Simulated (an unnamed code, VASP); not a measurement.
# ZrS2: VASP beside the unnamed code

Wanted: the spread between two codes on one cell, functional and k mesh. Of the first pair: The structure shown is the start of the unnamed-code relaxation below; VASP solves that cell, so the two are compared at the walk's first step.

Program: the unnamed code. Level of theory: plane waves, with VASP 6.6.1 beside it; PBE. Results are calculated unless marked as measured.

## Step 1: Starting point

The cell holds 3 atoms: 1 Zr and 2 S. Cell: a = 3.536 Å, b = 3.536 Å, c = 29.703 Å, α = 90.0°, β = 90.0°, γ = 120.0°. Vacuum lies along c. The height across the vacuum is the one that the program set for its solve, not the one typed.

## Step 2: unnamed code: relaxation, PBE

The unnamed code runs on its default PAW (the set named soft_2) files.

The two programs are compared at the cell with which this relaxation starts, whose forces are those of its first step.

The input, input.yaml:

```yaml
crystal:
  lattice:
    - [3.53649189, 0.0, 0.0]
    - [-1.76824595, 3.06269182, 0.0]
    - [0.0, 0.0, 18.8475]
  atoms:
    - { symbol: Zr, position: [0.0, 0.0, 0.5] }
    - { symbol: S, position: [0.33333333, 0.66666667, 0.42170327] }
    - { symbol: S, position: [0.66666667, 0.33333333, 0.57829673] }
  periodic: [true, true, false]
kpoints:
  mp_grid: { grid: [9, 9, 1] }
scf:
  occupations: { method: fermi_dirac, width: 0.05 }
hamiltonian:
  xc: pbe
  pseudopotentials: { kind: paw }
output:
  forces: true
  stress: true
relax:
  f_tol: 0.02
  max_steps: 50
  cell: {}
```

Run with:

```bash
dft run input.yaml --threads 4 --pin off --max-ram 8192MiB --backend cpu --events-out ev --progress --plain --runs-dir out
```

Numbers of over 12 decimals in the logs are rounded to 6 here.

The log of the run:

```text
Warning: crystal.periodic: the lattice vector that does not repeat stood 0.000° off the slab's normal, 18.848 Å along it as the deck builds it. The run solves the slab on a vector along the normal, 29.703 Å long, with every atom where it was (on the deck's vector they left 15.90 Å outside them, and the widest stretch free of ions among them is 1.48 Å). A fractional position that the run reports is one of the run's ce [...]
crystal.periodic: the lattice vector that does not repeat stood 0.000° off the slab's normal, 18.848 Å along it as the deck builds it. The run solves the slab on a vector along the normal, 29.703 Å long, with every atom where it was (on the deck's vector they left 15.90 Å outside them, and the widest stretch free of ions among them is 1.48 Å). A fractional position that the run reports is one of the run's cell, which [...]
Engine: dft, x86_64-unknown-linux-gnu
Pseudopotentials: kind: paw
Pseudopotential: Zr, paw, valence charge 12, recommended cutoff 420 eV (normal), Zr.paw
Pseudopotential: S, paw, valence charge 6, recommended cutoff 420 eV (normal), S.paw
Functional definition: PBE
  parameter kappa = 0.804
  parameter beta = 0.066725
  exchange = pbe_x(kappa = kappa, mu = beta*pi^2/3)
  correlation = pbe_c(beta = beta)
Crystal: 3 atoms, lattice volume = 321.716 Å³
Basis set: ecut = 420 eV, 6249 PW (Γ), exchange–correlation on 48×48×400 points (8 copies of the dense FFT grid, shifted against one another)
Bands: 16, of which v1, the nominal top of the filled ones, is band 12 counted from 1 (11 counted from 0)
Symmetry: 12 space group operations
Space group: P-3m1 (ITA 164), of the structure as read, at distance tolerance 6.9e-5 Å
k-points: 12 of 81
Non-local potential: Zr, projectors of the file, l = 0: 3, l = 1: 2, l = 2: 2, l = 3: 2
Non-local potential: S, projectors of the file, l = 0: 2, l = 1: 2, l = 2: 2
PAW form: soft (Blöchl's): semilocal exchange-correlation on the pseudo side does not see the compensation charge
PAW one-centre angular grid: Zr, 590 points (default); XC on 64 Gauss nodes
PAW one-centre angular grid: S, 110 points (default); XC on 64 Gauss nodes
Initial density: superposition of atomic densities (neutral atoms: chi_scale 0, normalization atom), corrected by the library's trained network
Initial wavefunctions: pseudopotential atomic-orbital guess
Functional: x = pbe(κ = 0.804, μ = 0.219515), c = pbe(β = 0.066725)
SCF iter   1: F=—  HF=-5992.507071 eV  |F-HF|=—  |Δ(HF+E_count)|=         —  Δρ=6.61e-4  dr2=1.59e-3  ethr=1.77e-3  ⟨swp⟩=12.2  Hψ=1731  notcnv=0
preconditioner: auto → none  [insulator: Δε(μ)=0.829 eV  Ē_g=8.043 eV  σ=0.050 eV  W_gap=1.00  n_scr=16 (ndim 8)  ℏωp=8.3 eV  f_vac=0.771  D(μ)=0.00/eV (n_scr^D=0)  ε∞_Penn≈2.1]
SCF iter   2: F=—  HF=-5992.506115 eV  |F-HF|=—  |Δ(HF+E_count)|=   9.55e-4  Δρ=3.03e-4  dr2=3.98e-4  ethr=6.61e-6  ⟨swp⟩=4.1  Hψ=676  notcnv=0
[...]
Initial wavefunctions: those handed on with the density
iter 1 solved again at ethr=4.77e-4 eV; its pass at ethr=3.10e-3 eV (dr2=1.14e-1 eV) is discarded
SCF iter   1: F=—  HF=-5992.666349 eV  |F-HF|=—  |Δ(HF+E_count)|=         —  Δρ=2.78e-3  dr2=1.17e-1  ethr=4.77e-4  ⟨swp⟩=2.1  Hψ=1803  notcnv=0
preconditioner: auto → none  [insulator: Δε(μ)=1.226 eV  Ē_g=7.728 eV  σ=0.050 eV  W_gap=1.00  n_scr=16 (ndim 8)  ℏωp=7.9 eV  f_vac=0.773  D(μ)=0.00/eV (n_scr^D=0)  ε∞_Penn≈2.1]
SCF iter   2: F=—  HF=-5992.676371 eV  |F-HF|=—  |Δ(HF+E_count)|=   1.00e-2  Δρ=3.67e-3  dr2=1.89e-1  ethr=4.77e-4  ⟨swp⟩=4.0  Hψ=467  notcnv=0
SCF iter   3: F=—  HF=-5992.641550 eV  |F-HF|=—  |Δ(HF+E_count)|=   3.48e-2  Δρ=7.43e-4  dr2=3.65e-3  ethr=4.77e-4  ⟨swp⟩=2.6  Hψ=363  notcnv=0
SCF iter   4: F=—  HF=-5992.641329 eV  |F-HF|=—  |Δ(HF+E_count)|=   2.21e-4  Δρ=2.51e-4  dr2=1.37e-4  ethr=1.52e-5  ⟨swp⟩=2.8  Hψ=396  notcnv=0
SCF iter   5: F=—  HF=-5992.641446 eV  |F-HF|=—  |Δ(HF+E_count)|=   1.18e-4  Δρ=6.88e-5  dr2=8.45e-6  ethr=5.69e-7  ⟨swp⟩=3.0  Hψ=381  notcnv=0
SCF iter   6: F=-5992.641453 eV  HF=-5992.641453 eV  |F-HF|=1.24e-8  |Δ(HF+E_count)|=   6.11e-6  Δρ=8.54e-6  dr2=2.12e-7  ethr=1.25e-9  ⟨swp⟩=5.8  Hψ=1162  notcnv=0
SCF 2 converged in 6 iterations: F = -5992.641453 eV  dr2 = 2.12e-7
relax step   2: F+E_penalty+E_count = -5992.64145250 eV  Δ(F+E_penalty+E_count) = -1.348e-1 eV  max|allowed force component| = 1.668e-1 eV/Å  Δτ_max = 0.0121 Å  P = -0.384 N/m  Ω = 349.306 Å³  energy of the carried Pulay correction = -6.303e-4 eV  fix = [c, alpha, beta]  reactions: c -0.000 N/m  (6 SCF iters, dr2 threshold 3.00e-7 eV, accepted)
[...]
relax step   3: F+E_penalty+E_count = -5992.64245707 eV  Δ(F+E_penalty+E_count) = -1.005e-3 eV  max|allowed force component| = 1.086e-1 eV/Å  Δτ_max = 0.0300 Å  P = +0.028 N/m  Ω = 351.159 Å³  energy of the carried Pulay correction = -6.708e-4 eV  fix = [c, alpha, beta]  reactions: c +0.000 N/m  (6 SCF iters, dr2 threshold 3.00e-7 eV, accepted)
[...]
relax step   4: F+E_penalty+E_count = -5992.64401910 eV  Δ(F+E_penalty+E_count) = -1.562e-3 eV  max|allowed force component| = 1.008e-3 eV/Å  Δτ_max = 0.0143 Å  P = -0.020 N/m  Ω = 349.478 Å³  energy of the carried Pulay correction = -6.341e-4 eV  fix = [c, alpha, beta]  reactions: c -0.000 N/m  (5 SCF iters, dr2 threshold 3.00e-7 eV, accepted)
[...]
relax step   5: F+E_penalty+E_count = -5992.64486199 eV  Δ(F+E_penalty+E_count) = -8.429e-4 eV  max|allowed force component| = 1.618e-3 eV/Å  Δτ_max = 0.0000 Å  P = -0.013 N/m  Ω = 349.478 Å³  fix = [c, alpha, beta]  reactions: c -0.000 N/m  stress off target by 1.27e-2 N/m on what of the cell is left free  SCF on the basis re-selected at this cell (its energy is not comparable with the rows above)  (7 SCF iters)
basis re-selected at this cell: Δ(F+E_penalty+E_count) = -8.429e-4 eV, ΔP = +0.007 N/m vs the last step (what re-selecting the basis moved, of the pressure what is left beyond the Pulay correction that the steps carried, after the strain that the cell walked since its last selection, with what the two solves' SCF thresholds leave and, on support functions, any second-order correction that the steps lacked; it is no measure of the basis error at this ecutwfc). The dense FFT grid was sized anew with the basis: this SCF ran on 25×25×200 points, the steps before it on 24×24×200, so part of this shift can come from that change (see relax.cell in the input reference). [rest of the remark cut]
SCF converged after 7 iterations
Free energy (F): -5992.644862 eV
Harris-Foulkes:  -5992.644862 eV  (|F-HF|=4.06e-10)
Internal energy: -5992.644861 eV  (E = F + TS)
E sigma→0 (E₀):  -5992.644862 eV
Entropy (-TS):   -0.000001 eV (-0.000 meV/atom)
Fermi energy:    -5.886145 eV
--- Per-component energies (eV) ---
  E_band       = -485.744197
  E_kinetic    = 545.603392
  E_local      = -27963.333190  (includes V_loc(G=0)·N_el)
  E_nonlocal   = 134.490627
  E_hartree    = 13626.481573
  E_xc         = -356.422822
  E_vxc        = -366.330110  (∫ρ·V_xc dr)
  E_paw        = -4153.772985  (= ΣΔE_a)
  E_vpaw       = -89.138224  (= ΣTr[D̂ρ^β])
  E_aug_tail   = 0.000027  (compensation charges beyond the density's cutoff)
  E_ewald      = 12174.308517
  E_smearing   = -0.000001  (= −TS)
  E_closure    = 0.000000  (closes the sum)
  Σ components = -5992.644862   (vs F -5992.644862, Δ=0.00e0)
--- Forces (eV/Å), atoms counted from 1 ---
  atom   1  Zr     0.00000000     0.00000000     0.00000000
  atom   2  S      0.00000000     0.00000000     0.00161814
  atom   3  S     -0.00000000    -0.00000000    -0.00161814
  max |Σ_I F_I| component: 1.85e-17 eV/Å
--- 2D stress c σ (N/m, compression-positive) ---
       -0.012699      -0.000000       0.000000
       -0.000000      -0.012699       0.000000
        0.000000       0.000000      -0.000000
  P = ½ c Tr σ = -0.0127 N/m
--- Relaxed structure (4 steps of the walk, 4 accepted, 1 SCFs on fresh bases) ---
  F+E_penalty+E_count = -5992.64486199 eV   max|allowed force component| = 1.618e-3 eV/Å   (the final SCF, on the basis selected at the relaxed cell)
  cell:  # Å, volume = 349.4781 Å³
    - [3.685921, 3.0087269340080127e-9, 0]
    - [-1.842961, 3.192101, 0]
    - [0, 0, 29.702790]
  atoms:
    - { symbol: Zr, position: [0, 0, 0.317268] }
    - { symbol: S, position: [0.333333, 0.666667, 0.268523] }
    - { symbol: S, position: [0.666667, 0.333333, 0.366013] }
```

It took 3.7 s on 4 threads of Intel Xeon 6975P-C (Granite Rapids), shared host; peak memory 0.64 GiB.

## Step 3: VASP: single point, PBE, start cell, pair 1

The same cell, functional, mesh and smearing now go to VASP, with its own data sets.

Lines of VASP's logs that name or quote its potential files are left out.

The input, INCAR:

```
SYSTEM = ZrS2
PREC = Accurate
ENCUT = 400
EDIFF = 1E-06
NELM = 120
ISMEAR = -1
SIGMA = 0.05
LREAL = .FALSE.
ALGO = Normal
GGA = PE
NBANDS = 18
LASPH = .TRUE.
LORBIT = 11
LWAVE = .FALSE.
LCHARG = .FALSE.
ISIF = 2
LDIPOL = .TRUE.
IDIPOL = 3
DIPOL = 0.5 0.5 0.317
LVHAR = .TRUE.
GGA_COMPAT = .FALSE.
EFERMI = MIDGAP
NELMDL = -8
KPAR = 2
```

The input, POSCAR:

```
ZrS2
1.0
    3.5364920000      0.0000000000      0.0000000000
   -1.7682460000      3.0626920000      0.0000000000
    0.0000000000      0.0000000000     29.7027900000
Zr S
1 2
Direct
    0.0000000000      0.0000000000      0.3172681758
    0.3333333333      0.6666666667      0.2675860416
    0.6666666667      0.3333333333      0.3669503100
```

The input, KPOINTS:

```
Automatic mesh
0
Gamma
9 9 1
0 0 0
```

The projector-augmented-wave data sets are Zr_sv and S (PBE family, release 64).

Run with:

```bash
mpirun -np 2 vasp_std
```

The log of the run:

```text
[banner, memory and clock lines left out]
running    2 mpi-ranks, on    1 nodes
 distrk:  each k-point on    1 cores,    2 groups
 distr:  one band on    1 cores,    1 groups

 POSCAR found type information on POSCAR ZrS
 POSCAR found :  2 types and       3 ions
 LDA part: xc-table for (Slater+PW92), standard interpolation
 POSCAR, INCAR and KPOINTS ok, starting setup
 FFT: planning ... GRIDC
 FFT: planning ... GRID_SOFT
 FFT: planning ... GRID
 WAVECAR not read
 entering main loop
       N       E                     dE             d eps       ncg     rms          rms(c)
DAV:   1     0.137187237726E+03    0.13719E+03   -0.94061E+03   576   0.795E+02
DAV:   2    -0.599639016189E+01   -0.14318E+03   -0.14003E+03   626   0.195E+02
DAV:   3    -0.228123948694E+02   -0.16816E+02   -0.16728E+02   764   0.609E+01
DAV:   4    -0.231881864038E+02   -0.37579E+00   -0.37536E+00   620   0.872E+00
DAV:   5    -0.231987945583E+02   -0.10608E-01   -0.10605E-01   696   0.131E+00
DAV:   6    -0.231989573370E+02   -0.16278E-03   -0.16276E-03   630   0.180E-01
DAV:   7    -0.231989637586E+02   -0.64216E-05   -0.64214E-05   704   0.280E-02
DAV:   8    -0.231989638442E+02   -0.85562E-07   -0.85566E-07   584   0.437E-03    0.182E+01
DAV:   9    -0.213715715520E+02    0.18274E+01   -0.59060E+00   490   0.141E+01    0.878E+00
DAV:  10    -0.212922703848E+02    0.79301E-01   -0.77924E-01   678   0.467E+00    0.314E+00
DAV:  11    -0.212983142068E+02   -0.60438E-02   -0.71714E-02   582   0.162E+00    0.920E-01
DAV:  12    -0.212951807555E+02    0.31335E-02   -0.72485E-03   646   0.569E-01    0.458E-01
DAV:  13    -0.212938812277E+02    0.12995E-02   -0.28989E-03   612   0.330E-01    0.140E-01
DAV:  14    -0.212938207238E+02    0.60504E-04   -0.16282E-04   608   0.913E-02    0.431E-02
[...]
DAV:  19    -0.212942795301E+02   -0.92973E-04   -0.96687E-06   544   0.102E-02    0.161E-02
DAV:  20    -0.212942911077E+02   -0.11578E-04   -0.22594E-07   482   0.300E-03    0.736E-03
DAV:  21    -0.212943341369E+02   -0.43029E-04   -0.24488E-06   452   0.467E-03    0.390E-03
DAV:  22    -0.212943457958E+02   -0.11659E-04   -0.39403E-07   476   0.184E-03    0.226E-03
DAV:  23    -0.212943538987E+02   -0.81029E-05   -0.27821E-07   474   0.142E-03    0.464E-04
DAV:  24    -0.212943578901E+02   -0.39914E-05   -0.10588E-07   452   0.887E-04    0.963E-04
DAV:  25    -0.212943593789E+02   -0.14888E-05   -0.21428E-08   422   0.452E-04    0.468E-04
DAV:  26    -0.212943598727E+02   -0.49388E-06   -0.29925E-09   370   0.238E-04
   1 F= -.21294360E+02 E0= -.21294350E+02  d E =-.190701E-04
```

(Continued in part 2 of 2.)

[Lines on the potential files, build, host, timing and source positions are cut from VASP's logs without a mark.]

[Logs are printed without paths, hosts, clocks, repeated set-up lines and the standing remarks that a program may print on its own settings, such as how far it seeks lower states.]

[Hosts, paths, dates, database ids (printed as entryN), source tags and the programs' standing remarks are cut or masked in the printed files.]

[VASP runs that did not converge can be left out without a line of their own.]
